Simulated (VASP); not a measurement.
WSeS, 6 atoms in the cell. The cell holds a slab with vacuum, 6 atoms: a = 3.248 Å, b = 3.248 Å, c = 22.773 Å, α = 90.00°, β = 90.00°, γ = 120.00°.  The cell isn't the ideal one: atoms moved at random, drawn with an rms of 0.05 Å.

```yaml
Program: VASP 6.6.1
Task: single point
Functional: PBE
Potentials_or_basis: VASP PAW PBE potentials, release 64 (W_sv, Se, S)
Cutoff: 520 eV
k_mesh: 9 × 9 × 2
Occupations: fermi-dirac, width 0.05 eV
Spin: no spin polarisation
Further_INCAR_settings: ALGO = Normal; EDIFF = 1e-07; NBANDS = 35
```

Potentials or basis: VASP PAW PBE potentials, release 64 (W_sv, Se, S).

Run with:

```sh
$ cat potpaw_PBE.64/W_sv/POTCAR potpaw_PBE.64/Se/POTCAR potpaw_PBE.64/S/POTCAR > POTCAR
$ mpirun -np 1 vasp_std > vasp.out
```

Hardware: 1 thread of AMD EPYC 7571 (shared host).

Q: How long does it take, and how much memory?

A: Run time: 31 min on 1 thread of AMD EPYC 7571, with other jobs on the host, peak memory 0.64 GiB. Counts: scf iterations 25, k points 82.
